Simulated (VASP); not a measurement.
# Band gap of TeO2: cutoff, mesh and cell

How far does the LDA gap of TeO2 depend on cutoff, mesh and cell? The starting structure is a measured crystal structure from the Crystallography Open Database. The atoms were first relaxed with LDA in that cell, in a run that isn't shown, and the relaxed structure is the one below.

Main program and level: VASP 6.6.1; Kohn-Sham DFT with plane waves and PAW; LDA.

### Step 1. Starting point

Symmetry: P4_12_12, No. 92, tetragonal system. Conventional cell: a = 4.808 Å, b = 4.808 Å, c = 7.612 Å, α = 90.00°, β = 90.00°, γ = 90.00°. Te has 4 O at 1.90 to 2.12 Å nearest. Nearest to O lie 2 Te at 1.90 to 2.12 Å. Farther neighbours and most contacts between anions are not listed.

Coordinates:

```cif
data_structure
_symmetry_space_group_name_H-M 'P 1'
_symmetry_Int_Tables_number 1
_cell_length_a 4.8082
_cell_length_b 4.8082
_cell_length_c 7.6120
_cell_angle_alpha 90.000
_cell_angle_beta 90.000
_cell_angle_gamma 90.000
_cell_volume 175.98
loop_
_atom_site_label
_atom_site_type_symbol
_atom_site_fract_x
_atom_site_fract_y
_atom_site_fract_z
_atom_site_occupancy
Te1 Te 0.52342 0.47658 0.75000 1
Te2 Te 0.97658 0.97658 0.50000 1
Te3 Te 0.47658 0.52342 0.25000 1
Te4 Te 0.02342 0.02342 0.00000 1
O5 O 0.25477 0.14011 0.81090 1
O6 O 0.35989 0.75477 0.06090 1
O7 O 0.74523 0.85989 0.31090 1
O8 O 0.64011 0.24523 0.56090 1
O9 O 0.75477 0.35989 0.93910 1
O10 O 0.85989 0.74523 0.68910 1
O11 O 0.24523 0.64011 0.43910 1
O12 O 0.14011 0.25477 0.18910 1
```

### Step 2. Reference bands

Contents of INCAR:

```
SYSTEM = TeO2
PREC = Accurate
ENCUT = 460
EDIFF = 1E-06
NELM = 100
ISMEAR = 0
SIGMA = 0.03
LREAL = .FALSE.
ALGO = Normal
GGA = CA
NBANDS = 64
LORBIT = 11
LWAVE = .FALSE.
LCHARG = .FALSE.
KPAR = 8
NCORE = 2
LASPH = .TRUE.
```

Contents of POSCAR:

```
TeO2
1.0
    4.8082000000      0.0000000000      0.0000000000
    0.0000000000      4.8082000000      0.0000000000
    0.0000000000      0.0000000000      7.6120000000
Te O
4 8
Direct
    0.5234175013      0.4765824987      0.7500000000
    0.9765824987      0.9765824987      0.5000000000
    0.4765824987      0.5234175013      0.2500000000
    0.0234175013      0.0234175013      0.0000000000
    0.2547656940      0.1401051468      0.8108979313
    0.3598948532      0.7547656940      0.0608979313
    0.7452343060      0.8598948532      0.3108979313
    0.6401051468      0.2452343060      0.5608979313
    0.7547656940      0.3598948532      0.9391020687
    0.8598948532      0.7452343060      0.6891020687
    0.2452343060      0.6401051468      0.4391020687
    0.1401051468      0.2547656940      0.1891020687
```

Contents of KPOINTS:

```
Automatic mesh
0
Gamma
4 4 4
0 0 0
```

Contents of KPOINTS_OPT:

```
Line mode
8
Line-mode
Reciprocal
  0.00000000   0.00000000   0.00000000 GAMMA
  0.00000000   0.50000000   0.00000000 X

  0.00000000   0.50000000   0.00000000 X
  0.50000000   0.50000000   0.00000000 M

  0.50000000   0.50000000   0.00000000 M
  0.00000000   0.00000000   0.00000000 GAMMA

  0.00000000   0.00000000   0.00000000 GAMMA
  0.00000000   0.00000000   0.50000000 Z

  0.00000000   0.00000000   0.50000000 Z
  0.00000000   0.50000000   0.50000000 R

  0.00000000   0.50000000   0.50000000 R
  0.50000000   0.50000000   0.50000000 A

  0.50000000   0.50000000   0.50000000 A
  0.00000000   0.00000000   0.50000000 Z

  0.00000000   0.50000000   0.00000000 X
  0.00000000   0.50000000   0.50000000 R

  0.50000000   0.50000000   0.00000000 M
  0.50000000   0.50000000   0.50000000 A
```

PAW data sets: Te and O (LDA family, release 64).

Command:

```sh
$ mpirun -np 16 vasp_std
```

The log of the run:

```text
[banner, memory and clock lines left out]
running   16 mpi-ranks, on    1 nodes
 distrk:  each k-point on    2 cores,    8 groups
 distr:  one band on    2 cores,    1 groups

 POSCAR found type information on POSCAR TeO
 POSCAR found :  2 types and      12 ions
 LDA part: xc-table for (Slater(with rela. corr.)+CA(PZ))
 , standard interpolation
 POSCAR, INCAR and KPOINTS ok, starting setup
 FFT: planning ... GRIDC
 FFT: planning ... GRID_SOFT
 FFT: planning ... GRID
 WAVECAR not read
 entering main loop
       N       E                     dE             d eps       ncg     rms          rms(c)
DAV:   1     0.357387206280E+03    0.35739E+03   -0.31806E+04  2304   0.928E+02
DAV:   2    -0.602123404483E+02   -0.41760E+03   -0.39847E+03  2880   0.226E+02
DAV:   3    -0.882388469828E+02   -0.28027E+02   -0.27682E+02  2752   0.582E+01
DAV:   4    -0.885221878286E+02   -0.28334E+00   -0.28319E+00  2648   0.656E+00
DAV:   5    -0.885267136438E+02   -0.45258E-02   -0.45257E-02  2592   0.787E-01    0.518E+01
DAV:   6    -0.740798016533E+02    0.14447E+02   -0.39469E+01  2456   0.285E+01    0.234E+01
DAV:   7    -0.738413396698E+02    0.23846E+00   -0.53072E+00  2592   0.773E+00    0.239E+01
DAV:   8    -0.737493763603E+02    0.91963E-01   -0.29479E-01  2560   0.219E+00    0.168E+01
DAV:   9    -0.736961727037E+02    0.53204E-01   -0.12239E-01  2712   0.169E+00    0.222E+00
DAV:  10    -0.736854298432E+02    0.10743E-01   -0.27667E-02  2472   0.701E-01    0.351E+00
DAV:  11    -0.736845197635E+02    0.91008E-03   -0.40382E-03  2632   0.227E-01    0.141E+00
DAV:  12    -0.736845038228E+02    0.15941E-04   -0.16272E-04  2656   0.488E-02    0.742E-01
DAV:  13    -0.736842696685E+02    0.23415E-03   -0.37633E-04  2552   0.856E-02    0.103E-01
DAV:  14    -0.736842720394E+02   -0.23709E-05   -0.34993E-05  2584   0.194E-02    0.603E-02
DAV:  15    -0.736842665080E+02    0.55314E-05   -0.19407E-05  2648   0.192E-02    0.943E-02
DAV:  16    -0.736842670400E+02   -0.53201E-06   -0.21081E-06  1904   0.481E-03
   1 F= -.73684267E+02 E0= -.73684267E+02  d E =-.475529E-19
 Start KPOINTS_OPT (optional k-point list driver)
k-point batch [1-18\72]
       N       E                     dE             ncg
DAV:   1     0.467335591891E+04   -0.19080E+05     2304
DAV:   2    -0.241968823930E+04   -0.70930E+04     2904
DAV:   3    -0.289714991454E+04   -0.47746E+03     2808
DAV:   4    -0.290258535815E+04   -0.54354E+01     2672
DAV:   5    -0.290269411647E+04   -0.10876E+00     2832
DAV:   6    -0.290269707711E+04   -0.29606E-02     2696
DAV:   7    -0.290269718685E+04   -0.10974E-03     2808
DAV:   8    -0.290269719121E+04   -0.43595E-05     2264
DAV:   9    -0.290269719141E+04   -0.19700E-06     1648
[...]
k-point batch [55-72\72]
       N       E                     dE             ncg
DAV:   1     0.475612029959E+04   -0.24280E+05     2304
DAV:   2    -0.239626549473E+04   -0.71524E+04     2904
DAV:   3    -0.288605251116E+04   -0.48979E+03     2816
DAV:   4    -0.289177882564E+04   -0.57263E+01     2656
DAV:   5    -0.289189245459E+04   -0.11363E+00     2848
DAV:   6    -0.289189549345E+04   -0.30389E-02     2704
DAV:   7    -0.289189560510E+04   -0.11166E-03     2816
DAV:   8    -0.289189560897E+04   -0.38672E-05     2176
DAV:   9    -0.289189560915E+04   -0.17857E-06     1584
```

Elapsed: 35 s, on 16 MPI ranks of Intel Xeon 6975P-C (Granite Rapids), shared host; peak memory 4.3 GiB; 6.1 min of CPU time.

Lines that name or quote the potential files are left out of all logs, and their timing lines are given in words.

OUTCAR, selected parts (step 2):

```text
ion  position               nearest neighbor table
   1  0.523  0.477  0.750-   8 1.90   9 1.90   5 2.12  10 2.12
   2  0.977  0.977  0.500-   7 1.90  10 1.90   8 2.12  11 2.12
   3  0.477  0.523  0.250-   6 1.90  11 1.90   7 2.12  12 2.12
   4  0.023  0.023  0.000-   5 1.90  12 1.90   9 2.12   6 2.12
   5  0.255  0.140  0.811-   4 1.90   1 2.12
   6  0.360  0.755  0.061-   3 1.90   4 2.12
   7  0.745  0.860  0.311-   2 1.90   3 2.12
   8  0.640  0.245  0.561-   1 1.90   2 2.12
   9  0.755  0.360  0.939-   1 1.90   4 2.12
  10  0.860  0.745  0.689-   2 1.90   1 2.12
  11  0.245  0.640  0.439-   3 1.90   2 2.12
  12  0.140  0.255  0.189-   4 1.90   3 2.12

  LATTYP: Found a simple tetragonal cell.
 ALAT       =     4.8082000000
 C/A-ratio  =     1.5831288216

 Subroutine GETGRP returns: Found  8 space group operations
 (whereof  2 operations were pure point group operations)

The static configuration has the point symmetry C_2 .
 The point group associated with its full space group is D_4 .

 Found     18 irreducible k-points:

   k-points           NKPTS =     18   k-points in BZ     NKDIM =     18   number of bands    NBANDS=     64

   dimension x,y,z NGX =    36 NGY =   36 NGZ =   54
   dimension x,y,z NGXF=    72 NGYF=   72 NGZF=  108

   ENCUT  =  460.0 eV  33.81 Ry    5.81 a.u.   8.41  8.41 13.31*2*pi/ulx,y,z

   NELECT =      72.0000    total number of electrons

 k-points in reciprocal lattice and weights: Automatic mesh
   0.00000000  0.00000000  0.00000000       0.016
   0.25000000  0.00000000  0.00000000       0.062
   0.50000000  0.00000000  0.00000000       0.031
   0.25000000  0.25000000  0.00000000       0.062
   0.50000000  0.25000000  0.00000000       0.062
   0.50000000  0.50000000  0.00000000       0.016
   0.00000000  0.00000000  0.25000000       0.031
   0.25000000  0.00000000  0.25000000       0.125
   0.50000000  0.00000000  0.25000000       0.062
[...]
0.50000000  0.25000000  0.50000000       0.062
   0.50000000  0.50000000  0.50000000       0.016

 average (electrostatic) potential at core
       1 -91.0208       2 -91.0208       3 -91.0208       4 -91.0208       5 -70.4967
       6 -70.4967       7 -70.4967       8 -70.4967       9 -70.4967      10 -70.4967
      11 -70.4967      12 -70.4967

 E-fermi :   4.8381

 k-point     1 :       0.0000    0.0000    0.0000
  band No.  band energies     occupation
    ...
     32       3.4069      2.00000
     33       3.7392      2.00000
     34       3.7392      2.00000
     35       3.9729      2.00000
     36       4.3923      2.00000
     37       7.8372      0.00000
     38       8.8984      0.00000
     39       8.8984      0.00000
     40       9.1850      0.00000
     41       9.9349      0.00000
    ...

 k-point     2 :       0.2500    0.0000    0.0000
  band No.  band energies     occupation
    ...
     32       3.5335      2.00000
     33       3.7977      2.00000
     34       3.9902      2.00000
     35       4.0736      2.00000
     36       4.6541      2.00000
     37       7.8685      0.00000
     38       8.5366      0.00000
     39       8.6995      0.00000
     40       9.2010      0.00000
     41      10.0648      0.00000
    ...

 k-point     3 :       0.5000    0.0000    0.0000
  band No.  band energies     occupation
    ...
     32       3.4722      2.00000
     33       3.9859      2.00000
     34       3.9859      2.00000
     35       4.6062      2.00000
     36       4.6062      2.00000
     37       8.0336      0.00000
     38       8.0336      0.00000
     39       8.9337      0.00000
     40       8.9337      0.00000
     41      10.0679      0.00000
    ...

  Total       -3.3396233     -3.3396233     -5.5248407      0.0000000      0.0000000      0.0000000
  in kB      -30.4049458    -30.4049458    -50.2998298      0.0000000      0.0000000      0.0000000
  external PRESSURE =     -37.0365738 kB  Pullay stress =       0.0000000 kB

  energy-cutoff  :      460.00
  volume of cell :      175.98
      direct lattice vectors                 reciprocal lattice vectors
     4.808200000  0.000000000  0.000000000     0.207978038  0.000000000  0.000000000
     0.000000000  4.808200000  0.000000000     0.000000000  0.207978038  0.000000000
     0.000000000  0.000000000  7.612000000     0.000000000  0.000000000  0.131371519

 POSITION                                       TOTAL-FORCE (eV/Angst)
 -----------------------------------------------------------------------------------
      2.51670      2.29150      5.70900        -0.010984      0.010984     -0.000000
      4.69560      4.69560      3.80600         0.010984      0.010984      0.000000
      2.29150      2.51670      1.90300         0.010984     -0.010984     -0.000000
      0.11260      0.11260      0.00000        -0.010984     -0.010984      0.000000
      1.22496      0.67365      6.17256         0.002108      0.004039      0.005068
      1.73045      3.62906      0.46356        -0.004039      0.002108      0.005068
      3.58324      4.13455      2.36656        -0.002108     -0.004039      0.005068
      3.07775      1.17914      4.26956         0.004039     -0.002108      0.005068
      3.62906      1.73045      7.14844         0.002108     -0.004039     -0.005068
      4.13455      3.58324      5.24544        -0.004039     -0.002108     -0.005068
      1.17914      3.07775      3.34244        -0.002108      0.004039     -0.005068
      0.67365      1.22496      1.43944         0.004039      0.002108     -0.005068
 -----------------------------------------------------------------------------------
    total drift:                                0.000000     -0.000000     -0.000000

  FREE ENERGIE OF THE ION-ELECTRON SYSTEM (eV)
  ---------------------------------------------------
  free  energy   TOTEN  =       -73.6842670400 eV

  energy  without entropy=      -73.6842670400  energy(sigma->0) =      -73.68426704

 total charge
# of ion       s       p       d       tot
------------------------------------------
    1        1.467   1.450   0.263   3.180
    2        1.467   1.450   0.263   3.180
    3        1.467   1.450   0.263   3.180
    4        1.467   1.450   0.263   3.180
    5        1.578   3.438   0.000   5.016
    6        1.578   3.438   0.000   5.016
    7        1.578   3.438   0.000   5.016
    8        1.578   3.438   0.000   5.016
    9        1.578   3.438   0.000   5.016
   10        1.578   3.438   0.000   5.016
   11        1.578   3.438   0.000   5.016
   12        1.578   3.438   0.000   5.016
--------------------------------------------------
tot         18.497  33.301   1.052  52.849

[... 3 further parts left out ...]
```

Spin-orbit coupling is off here; with elements this heavy it can split and shift levels by tenths of an eV. At this level the cell is under a tension of 3.7 GPa, so at these settings it is away from equilibrium.

The reference gap is 2.880 eV.

### Step 3. Bands with cell and atoms relaxed by LDA

Against step 2 the input has another starting structure. The cell comes from a relaxation at this level, not shown (164.76 Å³).

INCAR is that of step 2.

Contents of POSCAR:

```
TeO2
1.0
    4.7308480975      0.0000000000      0.0000000000
    0.0000000000      4.7308480975      0.0000000000
    0.0000000000      0.0000000000      7.3616565018
Te O
4 8
Direct
    0.5106035081      0.4893964919      0.7500000000
    0.9893964919      0.9893964919      0.5000000000
    0.4893964919      0.5106035081      0.2500000000
    0.0106035081      0.0106035081      0.0000000000
    0.2478563216      0.1394725987      0.8062784694
    0.3605274013      0.7478563216      0.0562784694
    0.7521436784      0.8605274013      0.3062784694
    0.6394725987      0.2521436784      0.5562784694
    0.7478563216      0.3605274013      0.9437215306
    0.8605274013      0.7521436784      0.6937215306
    0.2521436784      0.6394725987      0.4437215306
    0.1394725987      0.2478563216      0.1937215306
```

KPOINTS is that of step 2.

KPOINTS_OPT is that of step 2.

Command:

```sh
$ mpirun -np 16 vasp_std
```

The log of the run:

```text
[... set-up lines as in an earlier step ...]
 entering main loop
       N       E                     dE             d eps       ncg     rms          rms(c)
DAV:   1     0.353347436039E+03    0.35335E+03   -0.31855E+04  2304   0.931E+02
DAV:   2    -0.613880876223E+02   -0.41474E+03   -0.39459E+03  2880   0.227E+02
DAV:   3    -0.881130286391E+02   -0.26725E+02   -0.26401E+02  2744   0.571E+01
DAV:   4    -0.883748553246E+02   -0.26183E+00   -0.26171E+00  2608   0.634E+00
[...]
DAV:  14    -0.738074637521E+02   -0.20584E-06   -0.42054E-05  2600   0.214E-02    0.867E-02
DAV:  15    -0.738074583306E+02    0.54215E-05   -0.21274E-05  2608   0.203E-02    0.126E-01
DAV:  16    -0.738074588908E+02   -0.56024E-06   -0.22596E-06  1960   0.512E-03
   1 F= -.73807459E+02 E0= -.73807459E+02  d E =-.109356E-12
 Start KPOINTS_OPT (optional k-point list driver)
k-point batch [1-18\72]
       N       E                     dE             ncg
DAV:   1     0.555824862559E+04   -0.17841E+05     2304
DAV:   2    -0.149380152875E+04   -0.70521E+04     2928
DAV:   3    -0.195464378233E+04   -0.46084E+03     2792
DAV:   4    -0.195978572228E+04   -0.51419E+01     2664
DAV:   5    -0.195988727185E+04   -0.10155E+00     2776
DAV:   6    -0.195989010802E+04   -0.28362E-02     2712
DAV:   7    -0.195989021172E+04   -0.10370E-03     2744
DAV:   8    -0.195989021566E+04   -0.39355E-05     2312
DAV:   9    -0.195989021583E+04   -0.17148E-06     1656
[...]
k-point batch [55-72\72]
       N       E                     dE             ncg
DAV:   1     0.561083418804E+04   -0.23383E+05     2304
DAV:   2    -0.147054774528E+04   -0.70814E+04     2944
DAV:   3    -0.193823634450E+04   -0.46769E+03     2808
DAV:   4    -0.194350007323E+04   -0.52637E+01     2656
DAV:   5    -0.194360302208E+04   -0.10295E+00     2712
DAV:   6    -0.194360584714E+04   -0.28251E-02     2704
DAV:   7    -0.194360594894E+04   -0.10180E-03     2696
DAV:   8    -0.194360595260E+04   -0.36650E-05     2224
DAV:   9    -0.194360595277E+04   -0.16670E-06     1592
```

Run time: 28 s. Hardware: 16 MPI ranks; peak memory 4.2 GiB; 5.8 min of CPU time.

OUTCAR, selected parts (step 3):

```text
  Total       -0.7156649     -0.7156649     -0.6851355      0.0000000      0.0000000      0.0000000
  in kB       -6.9593190     -6.9593190     -6.6624427      0.0000000      0.0000000      0.0000000
  external PRESSURE =      -6.8603602 kB  Pullay stress =       0.0000000 kB

 POSITION                                       TOTAL-FORCE (eV/Angst)
 -----------------------------------------------------------------------------------
      2.41559      2.31526      5.52124         0.005928     -0.005928     -0.000000
      4.68068      4.68068      3.68083        -0.005928     -0.005928     -0.000000
      2.31526      2.41559      1.84041        -0.005928      0.005928     -0.000000
      0.05016      0.05016      0.00000         0.005928      0.005928     -0.000000
      1.17257      0.65982      5.93555        -0.001438      0.003682      0.001902
      1.70560      3.53799      0.41430        -0.003682     -0.001438      0.001902
      3.55828      4.07102      2.25472         0.001438     -0.003682      0.001902
      3.02525      1.19285      4.09513         0.003682      0.001438      0.001902
      3.53799      1.70560      6.94735        -0.001438     -0.003682     -0.001902
      4.07102      3.55828      5.10694        -0.003682      0.001438     -0.001902
      1.19285      3.02525      3.26653         0.001438      0.003682     -0.001902
      0.65982      1.17257      1.42611         0.003682     -0.001438     -0.001902
 -----------------------------------------------------------------------------------
    total drift:                                0.000000     -0.000000      0.000000

  FREE ENERGIE OF THE ION-ELECTRON SYSTEM (eV)
  ---------------------------------------------------
  free  energy   TOTEN  =       -73.8074588908 eV

  energy  without entropy=      -73.8074588908  energy(sigma->0) =      -73.80745889

[... 1 part as in an earlier step ...]

[... 2 further parts left out ...]
[key lines of the parts left out:]
E-fermi :   5.6769
```

With cell and atoms relaxed by LDA the gap is 2.919 eV, +0.040 eV from the reference.

(Continued in part 2 of 2.)

[Lines on the potential files, build, host, timing and source positions are cut from VASP's logs without a mark.]

[Logs are printed without paths, hosts, clocks, repeated set-up lines and the standing remarks that a program may print on its own settings, such as how far it seeks lower states.]

[Hosts, paths, dates, database ids (printed as entryN), source tags and the programs' standing remarks are cut or masked in the printed files.]
